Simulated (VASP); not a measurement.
Set up this calculation in VASP 6.6.1, as the native input.

```yaml
Task: single point
Functional: r2SCAN
Potentials_or_basis: VASP PAW PBE potentials, release 64 (La, P)
Cutoff: 520 eV
k_mesh: 5 × 5 × 5
Occupations: fermi-dirac, width 0.1 eV
Spin: no spin polarisation
Dipole_correction: no
Further_INCAR_settings: ALGO = Normal; EDIFF = 1e-07; NBANDS = 15
```

The system is LaP.

```
CELL_PARAMETERS angstrom
0.00000 2.99167 2.99167
2.99167 0.00000 2.99167
2.99167 2.99167 0.00000
ATOMIC_POSITIONS crystal
La 0.00000 0.00000 0.00000
P 0.50000 0.50000 0.50000
```

The input as run:

POSCAR

```
LaP
1.0
    0.0000000000      2.9916662600      2.9916662600
    2.9916662600      0.0000000000      2.9916662600
    2.9916662600      2.9916662600      0.0000000000
La P
1 1
Direct
    0.0000000000      0.0000000000      0.0000000000
    0.5000000000      0.5000000000      0.5000000000
```

INCAR.step1

```
PREC     = Accurate       # precision mode
ENCUT    = 520            # plane-wave cutoff, eV
ISMEAR   = -1             # smearing method
SIGMA    = 0.1            # smearing width, eV
LREAL    = False          # projectors in reciprocal space
LASPH    = True           # aspherical terms in the spheres
NELM     = 100            # most SCF steps
NBANDS   = 15             # bands
GGA      = PE             # functional
ALGO     = Normal         # electronic algorithm
EDIFF    = 1E-4           # SCF threshold, eV
LWAVE    = True           # write WAVECAR
LCHARG   = False          # write CHGCAR
```

INCAR.step2

```
PREC     = Accurate       # precision mode
ENCUT    = 520            # plane-wave cutoff, eV
EDIFF    = 1E-7           # SCF threshold, eV
ISMEAR   = -1             # smearing method
SIGMA    = 0.1            # smearing width, eV
LREAL    = False          # projectors in reciprocal space
LASPH    = True           # aspherical terms in the spheres
NELM     = 100            # most SCF steps
ALGO     = Normal         # electronic algorithm
ISIF     = 2              # what is computed and relaxed
LWAVE    = False          # write WAVECAR
LCHARG   = False          # write CHGCAR
METAGGA  = R2SCAN         # meta-GGA
LMIXTAU  = True         
NBANDS   = 15             # bands
ISTART   = 1
```

KPOINTS

```
regular mesh
0
Gamma
  5 5 5
```

Potentials or basis: VASP PAW PBE potentials, release 64 (La, P).

Launch:

```sh
$ cat potpaw_PBE.64/La/POTCAR potpaw_PBE.64/P/POTCAR > POTCAR
$ cp INCAR.step1 INCAR
$ mpirun -np 1 vasp_std > vasp.out
$ cp INCAR.step2 INCAR
$ mpirun -np 1 vasp_std > vasp.out
```

It gave:

- Pressure: 3.5 GPa
- Band gap on the k mesh: 0.12 eV, indirect (least direct gap 0.39 eV)

Caveat: the PAW data sets were made with another functional, which shifts forces and pressure a little; spin-orbit coupling is left out, which moves the levels of the heavy elements; an odd mesh through Γ misses points on the zone boundary, where band edges often lie.

Wall time 56 s on 1 thread of Intel(R) Xeon(R) Platinum 8559C (Emerald Rapids), with other jobs on the host, peak memory 0.19 GiB.
